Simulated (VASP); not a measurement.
YZr, 2 atoms in the cell. It takes space group P-6m2 (No. 187, hexagonal). The conventional cell has a = 3.424 Å, b = 3.424 Å, c = 5.403 Å, α = 90.00°, β = 90.00°, γ = 120.00°. Around Y (site symmetry -6m2) lie 6 Zr at 3.35 Å and 6 Y at 3.42 Å. Zr (site symmetry -6m2) has 6 Y at 3.35 Å and 6 Zr at 3.42 Å as nearest neighbours. The cell comes from a database or a generator and needn't be the stable form of this composition.

```yaml
Program: VASP 6.6.1
Task: single point
Functional: PBE
Potentials_or_basis: VASP PAW PBE potentials, release 64 (Y_sv, Zr_sv)
Cutoff: 520 eV
k_mesh: 6 × 6 × 4
Occupations: gaussian, width 0.1 eV
Spin: no spin polarisation
Dipole_correction: no
Charge: 0.5
Further_INCAR_settings: ALGO = Normal; EDIFF = 1e-07; NBANDS = 18; NELECT = 22.5
```

Potentials or basis: VASP PAW PBE potentials, release 64 (Y_sv, Zr_sv).

Launch:

```sh
$ cat potpaw_PBE.64/Y_sv/POTCAR potpaw_PBE.64/Zr_sv/POTCAR > POTCAR
$ mpirun -np 1 vasp_std > vasp.out
```

Hardware: 1 thread of Intel(R) Xeon(R) Platinum 8488C (Sapphire Rapids), on a shared host.

**Question.** Estimate the wall time of this run.

**Answer.** Run time: 15 s on 1 thread of Intel(R) Xeon(R) Platinum 8488C (Sapphire Rapids), with other jobs on the host, peak memory 0.2 GiB. Counts: scf iterations 14, k points 21.
